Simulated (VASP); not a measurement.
# ZrAu in VASP: further runs

ZrAu is run at these levels: r2SCAN; tasks: single point.

All numbers are computed with VASP 6.6.1; they aren't measurements. Logs are shortened: lines on timing, memory, paths and dates and some standing lists are left out, and cuts for length are marked.

## Step 1: The cell of the first run

The structure is orthorhombic, space group Pmmm (No. 47). The conventional cell has a = 3.046 Å, b = 3.104 Å, c = 4.093 Å, α = 90.00°, β = 90.00°, γ = 90.00°. Zr (site symmetry mmm) has 8 Au at 2.99 Å and 4 Zr at 3.05 to 3.10 Å within 3.9 Å. Within 3.9 Å of Au (site symmetry mmm) lie 8 Zr at 2.99 Å and 4 Au at 3.05 to 3.10 Å.

## Step 2: Single point, r2SCAN (uniaxial strain along a: -1.5 %)

Input file POSCAR:

```
ZrAu
1.0
    3.0455971767      0.0000000000      0.0000000000
    0.0000000000      3.1035717423      0.0000000000
    0.0000000000      0.0000000000      4.0927404534
Zr Au
1 1
Direct
    0.0000000000      0.0000000000      0.0000000000
    0.5000000000      0.5000000000      0.5000000000
```

Input file INCAR.step1:

```
  PREC = Accurate
  ENCUT = 520
  ISMEAR = 0
  SIGMA = 0.1
  LREAL = F
  LASPH = T
  NELM = 100
  NBANDS = 18
  GGA = PE
  ALGO = Normal
  EDIFF = 1E-4
  LWAVE = T
  LCHARG = F
```

Input file INCAR.step2:

```
  PREC = Accurate
  ENCUT = 520
  EDIFF = 1E-6
  ISMEAR = 0
  SIGMA = 0.1
  LREAL = F
  LASPH = T
  NELM = 100
  ALGO = Normal
  ISIF = 2
  LWAVE = F
  LCHARG = T
  METAGGA = R2SCAN
  LMIXTAU = T
  LELF = T
  LVHAR = T
  NBANDS = 18
  ISTART = 1
```

Input file KPOINTS:

```
regular mesh
0
Gamma
  14 14 10
```

Potentials or basis: VASP PAW PBE potentials, release 64 (Zr_sv, Au).

Launch:

```bash
> cat potpaw_PBE.64/Zr_sv/POTCAR potpaw_PBE.64/Au/POTCAR > POTCAR
> cp INCAR.step1 INCAR
> mpirun -np 1 vasp_std > vasp.out
> cp INCAR.step2 INCAR
> mpirun -np 1 vasp_std > vasp.out
```

OUTCAR:

```text
PREC = Accurate
   ENCUT = 520
   EDIFF = 1E-6
   ISMEAR = 0
   LREAL = F
   LASPH = T
   NELM = 100
   ISIF = 2
   METAGGA = R2SCAN
   ISTART = 1

 ion  position               nearest neighbor table
   1  0.000  0.000  0.000-   2 2.99   2 2.99   2 2.99   2 2.99   2 2.99   2 2.99   2 2.99   2 2.99

   2  0.500  0.500  0.500-   1 2.99   1 2.99   1 2.99   1 2.99   1 2.99   1 2.99   1 2.99   1 2.99

  LATTYP: Found a simple orthorhombic cell.
 ALAT       =     3.0455971767
 B/A-ratio  =     1.0190355330
 C/A-ratio  =     1.3438219882

  Lattice vectors:

 A1 = (   3.0455971767,   0.0000000000,   0.0000000000)
 A2 = (   0.0000000000,   3.1035717423,   0.0000000000)
 A3 = (   0.0000000000,   0.0000000000,   4.0927404534)

Analysis of symmetry for initial positions (statically):
=====================================================================
 Subroutine PRICEL returns:
 Original cell was already a primitive cell.

 Routine SETGRP: Setting up the symmetry group for a
 simple orthorhombic supercell.

 Subroutine GETGRP returns: Found  8 space group operations
 (whereof  8 operations were pure point group operations)
 out of a pool of  8 trial point group operations.

The static configuration has the point symmetry D_2h.

Analysis of symmetry for dynamics (positions and initial velocities):
=====================================================================
 Subroutine PRICEL returns:
 Original cell was already a primitive cell.

 Routine SETGRP: Setting up the symmetry group for a
 simple orthorhombic supercell.

 Subroutine GETGRP returns: Found  8 space group operations
 (whereof  8 operations were pure point group operations)
 out of a pool of  8 trial point group operations.

The dynamic configuration has the point symmetry D_2h.

 Subroutine INISYM returns: Found  8 space group operations
 (whereof  8 operations are pure point group operations),
 and found     1 'primitive' translations

----------------------------------------------------------------------------------------

                                     Primitive cell

  volume of cell :      38.6855

  direct lattice vectors                    reciprocal lattice vectors
     3.045597177  0.000000000  0.000000000     0.328342831  0.000000000  0.000000000
     0.000000000  3.103571742  0.000000000     0.000000000  0.322209404  0.000000000
     0.000000000  0.000000000  4.092740453     0.000000000  0.000000000  0.244335064

  length of vectors
     3.045597177  3.103571742  4.092740453     0.328342831  0.322209404  0.244335064

  position of ions in fractional coordinates (direct lattice)
     0.000000000  0.000000000  0.000000000
     0.500000000  0.500000000  0.500000000

  ion indices of the primitive-cell ions
   primitive index   ion index
                 1           1
                 2           2

----------------------------------------------------------------------------------------

 KPOINTS: regular mesh

Automatic generation of k-mesh.
 Grid dimensions read from file:
 generate k-points for:   14   14   10

 Generating k-lattice:

  Cartesian coordinates                     Fractional coordinates (reciprocal lattice)
     0.023453059  0.000000000  0.000000000     0.071428571  0.000000000  0.000000000
     0.000000000  0.023014957  0.000000000     0.000000000  0.071428571  0.000000000
     0.000000000  0.000000000  0.024433506     0.000000000  0.000000000  0.100000000

  Length of vectors
     0.023453059  0.023014957  0.024433506

  Shift w.r.t. Gamma in fractional coordinates (k-lattice)
     0.000000000  0.000000000  0.000000000

 Subroutine IBZKPT returns following result:
 ===========================================

 Found    384 irreducible k-points:

 Following reciprocal coordinates:
            Coordinates               Weight
  0.000000  0.000000  0.000000      1.000000
  0.071429  0.000000  0.000000      2.000000
  0.142857  0.000000  0.000000      2.000000
  0.214286  0.000000  0.000000      2.000000
  0.285714  0.000000  0.000000      2.000000
  0.357143  0.000000  0.000000      2.000000
[... 16 lines left out ...]
  0.428571  0.142857  0.000000      4.000000
  0.500000  0.142857  0.000000      2.000000
 [... further k-points ...]
   k-points           NKPTS =    384   k-points in BZ     NKDIM =    384   number of bands    NBANDS=     18
   number of dos      NEDOS =    301   number of ions     NIONS =      2
   total plane-waves  NPLWV =  17280
   dimension x,y,z NGX =    24 NGY =   24 NGZ =   30
   dimension x,y,z NGXF=    48 NGYF=   48 NGZF=   60
   ions per type =               1   1
   NGX,Y,Z   is equivalent  to a cutoff of  13.10, 12.86, 12.19 a.u.
   NGXF,Y,Z  is equivalent  to a cutoff of  26.20, 25.71, 24.37 a.u.
 SYSTEM =  unknown system
   PREC   = accura    normal or accurate (medium, high low for compatibility)
   ISTART =      1    job   : 0-new  1-cont  2-samecut
   ICHARG =      0    charge: 1-file 2-atom 10-const
   ISPIN  =      1    spin polarized calculation?
   LNONCOLLINEAR =      F non collinear calculations
   LSORBIT =      F    spin-orbit coupling
   LASPH  =      T    aspherical Exc in radial PAW
   ENCUT  =  520.0 eV  38.22 Ry    6.18 a.u.   5.66  5.77  7.61*2*pi/ulx,y,z
   NELM   =    100;   NELMIN=  2; NELMDL=  0     # of ELM steps
   EDIFF  = 0.1E-05   stopping-criterion for ELM
   LREAL  =      F    real-space projection
   EDIFFG = 0.1E-04   stopping-criterion for IOM
   NSW    =      0    number of steps for IOM
   IBRION =     -1    ionic relax: 0-MD 1-quasi-New 2-CG
   NFREE  =      0    steps in history (QN), initial steepest desc. (CG)
   ISIF   =      2    stress and relaxation
   ISYM   =      2    0-nonsym 1-usesym 2-fastsym
   POTIM  = 0.5000    time-step for ionic-motion
   TEBEG  =    0.0;   TEEND  =   0.0 temperature during run
   PSTRESS=    0.0 pullay stress
   NELECT =      23.0000    total number of electrons
   NUPDOWN=      -1.0000    fix difference up-down
   EMIN   =  10.00;   EMAX   =-10.00  energy-range for DOS
   EFERMI =   0.00;   METHOD = LEGACY
   ISMEAR =     0;   SIGMA  =   0.10  broadening in eV -4-tet -1-fermi 0-gaus
   EFERMI_NEDOS =   21; number of points for ismear=-14 and -15
   IALGO  =     38    algorithm
   IMIX   =      4    mixing-type and parameters
     AMIX     =   0.40;   BMIX     =  1.00
     AMIX_MAG =   1.60;   BMIX_MAG =  1.00
  volume/ion in A,a.u.               =      19.34       130.53
  Fermi-wavevector in a.u.,A,eV,Ry     =   1.376579  2.601358 25.782647  1.894971
  Thomas-Fermi vector in A             =   2.501811
   LORBIT       =      0    0 simple, 1 ext, 2 COOP (PROOUT), +10 PAW based schemes
   METAGGA = R2SCAN    functional components
   LHFCALC =     F    Hartree Fock is set to
   AEXX    =    0.0000 exact exchange contribution
   IVDW    =     0    specifies the selected vdW correction
   LEPSILON=     F    determine dielectric tensor
   LRPA    =     F    only Hartree local field effects (RPA)
 non-spin polarized calculation
 Gauss-broadening in eV      SIGMA  =   0.10
  energy-cutoff  :      520.00
  volume of cell :       38.69
 maximum number of plane-waves:      1061
 NGX is ok and might be reduce to    24
   NGX = 11   NGY = 11   NGZ = 15

 number of electron      22.9999997 magnetization

 Free energy of the ion-electron system (eV)
  ---------------------------------------------------
  ext. energy  EPLUGINS =         0.00000000
  ---------------------------------------------------
  free energy    TOTEN  =       -74.41352717 eV

  energy without entropy =      -74.40301160  energy(sigma->0) =      -74.40826939

 E-fermi :   9.9036     XC(G=0): -12.9623

 val. band max:        9.9001714584   @ k =   0.5000   0.0000   0.5000
 cond. band min:       9.9036294695   @ k =   0.0714   0.2857   0.3000
 fundamental gap:      0.0034580111
 Fermi energy:         9.9035567463

 k-point     1 :       0.0000    0.0000    0.0000
  band No.  band energies     occupation
      1     -40.8992      2.00000
      2     -18.3212      2.00000
      3     -17.8504      2.00000
      4     -17.7610      2.00000
      5       1.2237      2.00000
      6       3.3772      2.00000
[... 10 lines left out ...]
     17      19.0259      0.00000
     18      19.6179      0.00000

 k-point     2 :       0.0714    0.0000    0.0000
  band No.  band energies     occupation
      1     -40.8947      2.00000
      2     -18.3169      2.00000
      3     -17.8467      2.00000
      4     -17.8064      2.00000
      5       1.3443      2.00000
      6       3.4332      2.00000
[... 10 lines left out ...]
     17      18.8287      0.00000
     18      19.3837      0.00000

 k-point     3 :       0.1429    0.0000    0.0000
  band No.  band energies     occupation
      1     -40.8820      2.00000
      2     -18.3048      2.00000
      3     -17.9318      2.00000
      4     -17.8363      2.00000
      5       1.6930      2.00000
      6       3.5372      2.00000
[... 10 lines left out ...]
     17      17.4565      0.00000
     18      20.2752      0.00000

 k-point     4 :       0.2143    0.0000    0.0000
  band No.  band energies     occupation
      1     -40.8637      2.00000
      2     -18.2872      2.00000
      3     -18.1091      2.00000
      4     -17.8212      2.00000
      5       2.2247      2.00000
      6       3.7027      2.00000
[... 375 lines left out ...]
      4     -17.9238      2.00000
      5       3.6883      2.00000
      6       4.2213      2.00000
[... 10 lines left out ...]
     17      19.8217      0.00000
     18      19.8421      0.00000

 k-point    23 :       0.4286    0.1429    0.0000
  band No.  band energies     occupation
      1     -40.7988      2.00000
      2     -18.5611      2.00000
      3     -18.2207      2.00000
      4     -17.9116      2.00000
      5       4.0182      2.00000
      6       4.2254      2.00000
[... 10 lines left out ...]
     17      19.6830      0.00000
     18      21.0916      0.00000

 k-point    24 :       0.5000    0.1429    0.0000
  band No.  band energies     occupation
      1     -40.7942      2.00000
      2     -18.6009      2.00000
      3     -18.2161      2.00000
      4     -17.9072      2.00000
      5       4.1613      2.00000
      6       4.1857      2.00000
[... 10 lines left out ...]
     17      19.4861      0.00000
     18      22.1780      0.00000

 [... further k-points ...]
[... 5 lines left out ...]
  --------------------------------------------------------------------------------------
  -------------------------------------------------------------------------------------
  Total        0.2869324      0.3256376      0.0707398     -0.0000000      0.0000000      0.0000000
  in kB       11.8834288     13.4864189      2.9297186     -0.0000000      0.0000000      0.0000000
  external PRESSURE =       9.4331888 kB  Pullay stress =       0.0000000 kB

 VOLUME and BASIS-vectors are now :
 -----------------------------------------------------------------------------
  energy-cutoff  :      520.00
  volume of cell :       38.69
      direct lattice vectors                 reciprocal lattice vectors
     3.045597177  0.000000000  0.000000000     0.328342831  0.000000000  0.000000000
     0.000000000  3.103571742  0.000000000     0.000000000  0.322209404  0.000000000
     0.000000000  0.000000000  4.092740453     0.000000000  0.000000000  0.244335064

 POSITION                                       TOTAL-FORCE (eV/Angst)
 -----------------------------------------------------------------------------------
      0.00000      0.00000      0.00000         0.000000      0.000000      0.000000
      1.52280      1.55179      2.04637         0.000000      0.000000      0.000000
 -----------------------------------------------------------------------------------
    total drift:                                0.000000      0.000000     -0.000000

  FREE ENERGIE OF THE ION-ELECTRON SYSTEM (eV)
  ---------------------------------------------------
  free  energy   TOTEN  =       -74.4135271698 eV

  energy  without entropy=      -74.4030116002  energy(sigma->0) =      -74.40826939
```

Wall time 7.2 min (1 thread of Intel Xeon 6975P-C (Granite Rapids), shared host); peak memory 0.39 GiB.

What came out:

```yaml
Free_energy: -74.4135 eV
Pressure: 0.9 GPa
Band_gap_on_the_k_mesh: zero (an odd number of electrons rules out a gap without spin polarisation)
```

Stress tensor (GPa, compression positive):
```
1.19 0.00 0.00
0.00 1.35 0.00
0.00 0.00 0.29
```

Caveat: the cell differs from its parent crystal (uniaxial strain along a: -1.5 %); the PAW data sets were made with another functional, which shifts forces and pressure a little; spin-orbit coupling is left out, which moves the levels of the heavy elements.

## Step 3: Single point, r2SCAN (biaxial strain in the a-b plane: -4.5 %)

Input file POSCAR:

```
ZrAu
1.0
    2.9528377791      0.0000000000      0.0000000000
    0.0000000000      2.9528377791      0.0000000000
    0.0000000000      0.0000000000      4.1875415126
Zr Au
1 1
Direct
    0.0000000000      0.0000000000      0.0000000000
    0.5000000000      0.5000000000      0.5000000000
```

Input file INCAR.step1:

```
PREC = Accurate
ENCUT = 550
ISMEAR = 0
SIGMA = 0.1
LREAL = F
LASPH = T
NELM = 120
NBANDS = 22
GGA = PE
ALGO = Normal
EDIFF = 1E-5
LWAVE = T
LCHARG = F
GGA_COMPAT = F
```

Input file INCAR.step2:

```
PREC = Accurate
ENCUT = 550
EDIFF = 1E-6
ISMEAR = 0
SIGMA = 0.1
LREAL = F
LASPH = T
NELM = 120
ALGO = Normal
ISIF = 2
LWAVE = F
LCHARG = F
METAGGA = R2SCAN
LMIXTAU = T
NBANDS = 22
ISTART = 1
GGA_COMPAT = F
```

KPOINTS is that of step 2.

Potentials or basis: VASP PAW PBE potentials, release 64 (Zr_sv, Au_sv_GW).

Launch:

```bash
> cat potpaw_PBE.64/Zr_sv/POTCAR potpaw_PBE.64/Au_sv_GW/POTCAR > POTCAR
> cp INCAR.step1 INCAR
> mpirun -np 1 vasp_std > vasp.out
> cp INCAR.step2 INCAR
> mpirun -np 1 vasp_std > vasp.out
```

OUTCAR:

```text
PREC = Accurate
   ENCUT = 550
   EDIFF = 1E-6
   ISMEAR = 0
   LREAL = F
   LASPH = T
   NELM = 120
   ISIF = 2
   METAGGA = R2SCAN
   ISTART = 1

 ion  position               nearest neighbor table
   1  0.000  0.000  0.000-   2 2.96   2 2.96   2 2.96   2 2.96   2 2.96   2 2.96   2 2.96   2 2.96

   2  0.500  0.500  0.500-   1 2.96   1 2.96   1 2.96   1 2.96   1 2.96   1 2.96   1 2.96   1 2.96

  LATTYP: Found a simple tetragonal cell.
 ALAT       =     2.9528377791
 C/A-ratio  =     1.4181414036

[... 190 lines left out ...]
      1     -98.5743      2.00000
      2     -49.2717      2.00000
      3     -49.1727      2.00000
      4     -49.1727      2.00000
      5     -40.2684      2.00000
      6     -17.7189      2.00000
[... 589 lines left out ...]
     21      19.7811      0.00000
     22      20.5910      0.00000

 [... further k-points ...]
[... 5 lines left out ...]
  --------------------------------------------------------------------------------------
  -------------------------------------------------------------------------------------
  Total        2.3551549      2.3551549      1.4868188      0.0000000     -0.0000000     -0.0000000
  in kB      103.3455423    103.3455423     65.2424573      0.0000000     -0.0000000     -0.0000000
  external PRESSURE =      90.6445140 kB  Pullay stress =       0.0000000 kB

 VOLUME and BASIS-vectors are now :
 -----------------------------------------------------------------------------
  energy-cutoff  :      550.00
  volume of cell :       36.51
      direct lattice vectors                 reciprocal lattice vectors
     2.952837779  0.000000000  0.000000000     0.338657276  0.000000000  0.000000000
     0.000000000  2.952837779  0.000000000     0.000000000  0.338657276  0.000000000
     0.000000000  0.000000000  4.187541513     0.000000000  0.000000000  0.238803603

 POSITION                                       TOTAL-FORCE (eV/Angst)
 -----------------------------------------------------------------------------------
      0.00000      0.00000      0.00000         0.000000      0.000000      0.000000
      1.47642      1.47642      2.09377         0.000000      0.000000      0.000000
 -----------------------------------------------------------------------------------
    total drift:                                0.000000      0.000000     -0.000000

  FREE ENERGIE OF THE ION-ELECTRON SYSTEM (eV)
  ---------------------------------------------------
  free  energy   TOTEN  =       -73.5990975903 eV

  energy  without entropy=      -73.5898651842  energy(sigma->0) =      -73.59448139
```

It took 5.6 min on 1 thread of AMD EPYC 9R45 (Zen 5), shared host; peak memory 0.3 GiB.

Results:

```
Free energy            : -73.5991 eV
Pressure               : 9.1 GPa
Band gap on the k mesh : zero (an odd number of electrons rules out a gap without spin polarisation)
```

Stress tensor (GPa, compression positive):
```
10.33  0.00  0.00
 0.00 10.33  0.00
 0.00  0.00  6.52
```

Caveat: the cell differs from its parent crystal (biaxial strain in the a-b plane: -4.5 %); the cell stands under pressure; the PAW data sets were made with another functional, which shifts forces and pressure a little; spin-orbit coupling is left out, which moves the levels of the heavy elements.
